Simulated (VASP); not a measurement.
# TaAl3 (I4/mmm) in VASP: further runs

The runs below take TaAl3 through single point, with PBEsol.

Everything below comes from runs of VASP 6.6.1. Logs are shortened: lines on timing, memory, paths and dates and some standing lists are left out, and cuts for length are marked.

## 1. The cell of the first run

It takes space group I4/mmm (No. 139, tetragonal). The conventional cell has a = 3.776 Å, b = 3.776 Å, c = 8.395 Å, α = 90.00°, β = 90.00°, γ = 90.00°. Within 3.5 Å of Ta (site symmetry 4/mmm) lie 12 Al at 2.67 to 2.82 Å. Al (site symmetry 4/mmm) has 4 Ta at 2.67 Å and 8 Al at 2.82 Å within 3.5 Å. Al (site symmetry -4m2) has 8 Al at 2.67 to 2.82 Å and 4 Ta at 2.82 Å within 3.5 Å.

## 2. Single point, PBEsol

INCAR

```
ALGO = Normal
EDIFF = 1E-7
ENCUT = 520
GGA = PS
ISIF = 2
ISMEAR = 1
LASPH = T
LCHARG = F
LREAL = F
LWAVE = F
NBANDS = 18
NELM = 60
PREC = Accurate
SIGMA = 0.1
```

KPOINTS

```
k-points
0
Gamma
  8 8 8
```

POSCAR

```
TaAl3
1.0
   -1.8880411677      1.8880411677      4.1977114393
    1.8880411677     -1.8880411677      4.1977114393
    1.8880411677      1.8880411677     -4.1977114393
Ta Al
1 3
Direct
    0.5000000000      0.5000000000      0.0000000000
    0.0000000000      0.0000000000      0.0000000000
    0.7500000000      0.2500000000      0.5000000000
    0.2500000000      0.7500000000      0.5000000000
```

Potentials or basis: VASP PAW PBE potentials, release 64 (Ta_pv, Al).

On the command line:

```sh
> cat potpaw_PBE.64/Ta_pv/POTCAR potpaw_PBE.64/Al/POTCAR > POTCAR
> mpirun -np 1 vasp_std > vasp.out
```

OUTCAR:

```text
EDIFF = 1E-7
   ENCUT = 520
   GGA = PS
   ISIF = 2
   ISMEAR = 1
   LASPH = T
   LREAL = F
   NELM = 60
   PREC = Accurate

 ion  position               nearest neighbor table
   1  0.500  0.500  0.000-   2 2.67   2 2.67   2 2.67   2 2.67   4 2.82   3 2.82   4 2.82   3 2.82
                             4 2.82   4 2.82   3 2.82   3 2.82
   2  0.000  0.000  0.000-   1 2.67   1 2.67   1 2.67   1 2.67   4 2.82   3 2.82   4 2.82   4 2.82
                             3 2.82   3 2.82   4 2.82   3 2.82
   3  0.750  0.250  0.500-   4 2.67   4 2.67   4 2.67   4 2.67   2 2.82   1 2.82   2 2.82   2 2.82
                             1 2.82   1 2.82   2 2.82   1 2.82
   4  0.250  0.750  0.500-   3 2.67   3 2.67   3 2.67   3 2.67   2 2.82   1 2.82   2 2.82   1 2.82
                             2 2.82   2 2.82   1 2.82   1 2.82

  LATTYP: Found a body centered tetragonal cell.
 ALAT       =     3.7760823354
 C/A-ratio  =     2.2233156306

  Lattice vectors:

 A1 = (  -1.8880411677,   1.8880411677,   4.1977114393)
 A2 = (   1.8880411677,  -1.8880411677,   4.1977114393)
 A3 = (   1.8880411677,   1.8880411677,  -4.1977114393)

Analysis of symmetry for initial positions (statically):
=====================================================================
 Subroutine PRICEL returns:
 Original cell was already a primitive cell.

 Routine SETGRP: Setting up the symmetry group for a
 body centered tetragonal supercell.

 Subroutine GETGRP returns: Found 16 space group operations
 (whereof 16 operations were pure point group operations)
 out of a pool of 16 trial point group operations.

The static configuration has the point symmetry D_4h.

Analysis of symmetry for dynamics (positions and initial velocities):
=====================================================================
 Subroutine PRICEL returns:
 Original cell was already a primitive cell.

 Routine SETGRP: Setting up the symmetry group for a
 body centered tetragonal supercell.

 Subroutine GETGRP returns: Found 16 space group operations
 (whereof 16 operations were pure point group operations)
 out of a pool of 16 trial point group operations.

The dynamic configuration has the point symmetry D_4h.

 Subroutine INISYM returns: Found 16 space group operations
 (whereof 16 operations are pure point group operations),
 and found     1 'primitive' translations

----------------------------------------------------------------------------------------

                                     Primitive cell

  volume of cell :      59.8543

  direct lattice vectors                    reciprocal lattice vectors
    -1.888041168  1.888041168  4.197711439     0.000000000  0.264824734  0.119112523
     1.888041168 -1.888041168  4.197711439     0.264824734  0.000000000  0.119112523
     1.888041168  1.888041168 -4.197711439     0.264824734  0.264824734  0.000000000

  length of vectors
     4.974955299  4.974955299  4.974955299     0.290378947  0.290378947  0.374518730

  position of ions in fractional coordinates (direct lattice)
     0.500000000  0.500000000  0.000000000
     0.000000000  0.000000000  0.000000000
     0.750000000  0.250000000  0.500000000
     0.250000000  0.750000000  0.500000000

  ion indices of the primitive-cell ions
   primitive index   ion index
                 1           1
                 2           2
                 3           3
                 4           4

----------------------------------------------------------------------------------------

 KPOINTS: k-points

Automatic generation of k-mesh.
 Grid dimensions read from file:
 generate k-points for:    8    8    8

 Generating k-lattice:

  Cartesian coordinates                     Fractional coordinates (reciprocal lattice)
     0.000000000  0.033103092  0.014889065     0.125000000  0.000000000  0.000000000
     0.033103092  0.000000000  0.014889065     0.000000000  0.125000000  0.000000000
     0.033103092  0.033103092  0.000000000     0.000000000  0.000000000  0.125000000

  Length of vectors
     0.036297368  0.036297368  0.046814841

  Shift w.r.t. Gamma in fractional coordinates (k-lattice)
     0.000000000  0.000000000  0.000000000

 Subroutine IBZKPT returns following result:
 ===========================================

 Found     59 irreducible k-points:

 Following reciprocal coordinates:
            Coordinates               Weight
  0.000000  0.000000  0.000000      1.000000
  0.125000  0.000000  0.000000      8.000000
  0.250000  0.000000  0.000000      8.000000
  0.375000  0.000000 -0.000000      8.000000
  0.500000  0.000000  0.000000      4.000000
  0.125000  0.125000 -0.000000      8.000000
[... 16 lines left out ...]
  0.250000  0.125000  0.125000     16.000000
  0.375000  0.125000  0.125000      8.000000
 [... further k-points ...]
   k-points           NKPTS =     59   k-points in BZ     NKDIM =     59   number of bands    NBANDS=     18
   number of dos      NEDOS =    301   number of ions     NIONS =      4
   total plane-waves  NPLWV =  64000
   dimension x,y,z NGX =    40 NGY =   40 NGZ =   40
   dimension x,y,z NGXF=    80 NGYF=   80 NGZF=   80
   ions per type =               1   3
   NGX,Y,Z   is equivalent  to a cutoff of  13.37, 13.37, 13.37 a.u.
   NGXF,Y,Z  is equivalent  to a cutoff of  26.73, 26.73, 26.73 a.u.
 SYSTEM =  unknown system
   PREC   = accura    normal or accurate (medium, high low for compatibility)
   ISTART =      0    job   : 0-new  1-cont  2-samecut
   ICHARG =      2    charge: 1-file 2-atom 10-const
   ISPIN  =      1    spin polarized calculation?
   LNONCOLLINEAR =      F non collinear calculations
   LSORBIT =      F    spin-orbit coupling
   LASPH  =      T    aspherical Exc in radial PAW
   ENCUT  =  520.0 eV  38.22 Ry    6.18 a.u.   9.25  9.25  9.25*2*pi/ulx,y,z
   NELM   =     60;   NELMIN=  2; NELMDL= -5     # of ELM steps
   EDIFF  = 0.1E-06   stopping-criterion for ELM
   LREAL  =      F    real-space projection
   EDIFFG = 0.1E-05   stopping-criterion for IOM
   NSW    =      0    number of steps for IOM
   IBRION =     -1    ionic relax: 0-MD 1-quasi-New 2-CG
   NFREE  =      0    steps in history (QN), initial steepest desc. (CG)
   ISIF   =      2    stress and relaxation
   ISYM   =      2    0-nonsym 1-usesym 2-fastsym
   POTIM  = 0.5000    time-step for ionic-motion
   TEBEG  =    0.0;   TEEND  =   0.0 temperature during run
   PSTRESS=    0.0 pullay stress
   NELECT =      20.0000    total number of electrons
   NUPDOWN=      -1.0000    fix difference up-down
   EMIN   =  10.00;   EMAX   =-10.00  energy-range for DOS
   EFERMI =   0.00;   METHOD = LEGACY
   ISMEAR =     1;   SIGMA  =   0.10  broadening in eV -4-tet -1-fermi 0-gaus
   EFERMI_NEDOS =   21; number of points for ismear=-14 and -15
   IALGO  =     38    algorithm
   IMIX   =      4    mixing-type and parameters
     AMIX     =   0.40;   BMIX     =  1.00
     AMIX_MAG =   1.60;   BMIX_MAG =  1.00
  volume/ion in A,a.u.               =      14.96       100.98
  Fermi-wavevector in a.u.,A,eV,Ry     =   1.136021  2.146768 17.558911  1.290544
  Thomas-Fermi vector in A             =   2.272726
   LORBIT       =      0    0 simple, 1 ext, 2 COOP (PROOUT), +10 PAW based schemes
   GGA     = PS    functional components
   LHFCALC =     F    Hartree Fock is set to
   AEXX    =    0.0000 exact exchange contribution
   IVDW    =     0    specifies the selected vdW correction
   LEPSILON=     F    determine dielectric tensor
   LRPA    =     F    only Hartree local field effects (RPA)
 non-spin polarized calculation
 Methfessel and Paxton  Order N= 1 SIGMA  =   0.10
  energy-cutoff  :      520.00
  volume of cell :       59.85
 maximum number of plane-waves:      1628
 NGX is ok and might be reduce to    40
   NGX = 19   NGY = 19   NGZ = 19

 number of electron      20.0000001 magnetization

 Free energy of the ion-electron system (eV)
  ---------------------------------------------------
  ext. energy  EPLUGINS =         0.00000000
  ---------------------------------------------------
  free energy    TOTEN  =       -26.05151343 eV

  energy without entropy =      -26.05133696  energy(sigma->0) =      -26.05145461

 E-fermi :   8.5000     XC(G=0): -11.4205

 val. band max:        8.4957748414   @ k =  -0.3750   0.3750   0.3750
 cond. band min:       8.5266841867   @ k =  -0.3750   0.5000   0.3750
 fundamental gap:      0.0309093453
 Fermi energy:         8.4999624832

 k-point     1 :       0.0000    0.0000    0.0000
  band No.  band energies     occupation
      1     -25.6163      2.00000
      2     -25.6163      2.00000
      3     -25.4200      2.00000
      4      -2.7411      2.00000
      5       4.3584      2.00000
      6       5.4128      2.00000
[... 10 lines left out ...]
     17      13.7311      0.00000
     18      15.1148      0.00000

 k-point     2 :       0.1250    0.0000    0.0000
  band No.  band energies     occupation
      1     -25.6254      2.00000
      2     -25.6157      2.00000
      3     -25.4196      2.00000
      4      -2.5175      2.00000
      5       4.0418      2.00000
      6       5.0973      2.00000
[... 10 lines left out ...]
     17      14.2901      0.00000
     18      15.4732      0.00000

 k-point     3 :       0.2500    0.0000    0.0000
  band No.  band energies     occupation
      1     -25.6474      2.00000
      2     -25.6143      2.00000
      3     -25.4187      2.00000
      4      -1.8635      2.00000
      5       3.2458      2.00000
      6       4.2816      2.00000
[... 10 lines left out ...]
     17      14.1369      0.00000
     18      14.9865      0.00000

 k-point     4 :       0.3750    0.0000   -0.0000
  band No.  band energies     occupation
      1     -25.6693      2.00000
      2     -25.6129      2.00000
      3     -25.4178      2.00000
      4      -0.8304      2.00000
      5       1.9662      2.00000
      6       3.6837      2.00000
[... 375 lines left out ...]
      4      -1.1719      2.00000
      5       3.6133      2.00000
      6       4.0207      2.00000
[... 10 lines left out ...]
     17      15.3102      0.00000
     18      16.1954      0.00000

 k-point    23 :       0.2500    0.1250    0.1250
  band No.  band energies     occupation
      1     -25.6654      2.00000
      2     -25.6420      2.00000
      3     -25.4149      2.00000
      4      -0.1958      2.00000
      5       2.4348      2.00000
      6       4.0242      2.00000
[... 10 lines left out ...]
     17      15.4853      0.00000
     18      16.2651      0.00000

 k-point    24 :       0.3750    0.1250    0.1250
  band No.  band energies     occupation
      1     -25.6741      2.00000
      2     -25.6412      2.00000
      3     -25.4144      2.00000
      4       0.9728      2.00000
      5       1.1294      2.00000
      6       4.1824      2.00000
[... 10 lines left out ...]
     17      15.0670      0.00000
     18      16.5924      0.00000

 [... further k-points ...]
[... 5 lines left out ...]
  --------------------------------------------------------------------------------------
  -------------------------------------------------------------------------------------
  Total        2.3955224      2.3955224      2.2336228      0.0000000     -0.0000000      0.0000000
  in kB       64.1232213     64.1232213     59.7894999      0.0000000     -0.0000000      0.0000000
  external PRESSURE =      62.6786475 kB  Pullay stress =       0.0000000 kB

 VOLUME and BASIS-vectors are now :
 -----------------------------------------------------------------------------
  energy-cutoff  :      520.00
  volume of cell :       59.85
      direct lattice vectors                 reciprocal lattice vectors
    -1.888041168  1.888041168  4.197711439     0.000000000  0.264824734  0.119112523
     1.888041168 -1.888041168  4.197711439     0.264824734  0.000000000  0.119112523
     1.888041168  1.888041168 -4.197711439     0.264824734  0.264824734  0.000000000

 POSITION                                       TOTAL-FORCE (eV/Angst)
 -----------------------------------------------------------------------------------
      0.00000      0.00000      4.19771         0.000000      0.000000     -0.000000
      0.00000      0.00000      0.00000         0.000000      0.000000     -0.000000
      0.00000      1.88804      2.09886        -0.000000     -0.000000     -0.000000
      1.88804      0.00000      2.09886         0.000000      0.000000      0.000000
 -----------------------------------------------------------------------------------
    total drift:                               -0.000000     -0.000000      0.000000

  FREE ENERGIE OF THE ION-ELECTRON SYSTEM (eV)
  ---------------------------------------------------
  free  energy   TOTEN  =       -26.0515134327 eV

  energy  without entropy=      -26.0513369580  energy(sigma->0) =      -26.05145461
```

It took 80 s on 1 thread of Intel Xeon Platinum 8259CL at 2.50GHz (Skylake/Cascade Lake), shared host; peak memory 0.26 GiB.

What came out:

```yaml
Free_energy: -26.0515 eV
Pressure: 6.3 GPa
Band_gap_on_the_k_mesh: zero (band 10 reaches 8.76 eV, above the bottom of band 11 at 8.32 eV)
```

Stress tensor (GPa, compression positive):
```
6.41 0.00 0.00
0.00 6.41 0.00
0.00 0.00 5.98
```

Caveat: the PAW data sets were made with another functional, which shifts forces and pressure a little; spin-orbit coupling is left out, which moves the levels of the heavy elements.

(Continued in part 2 of 2.)
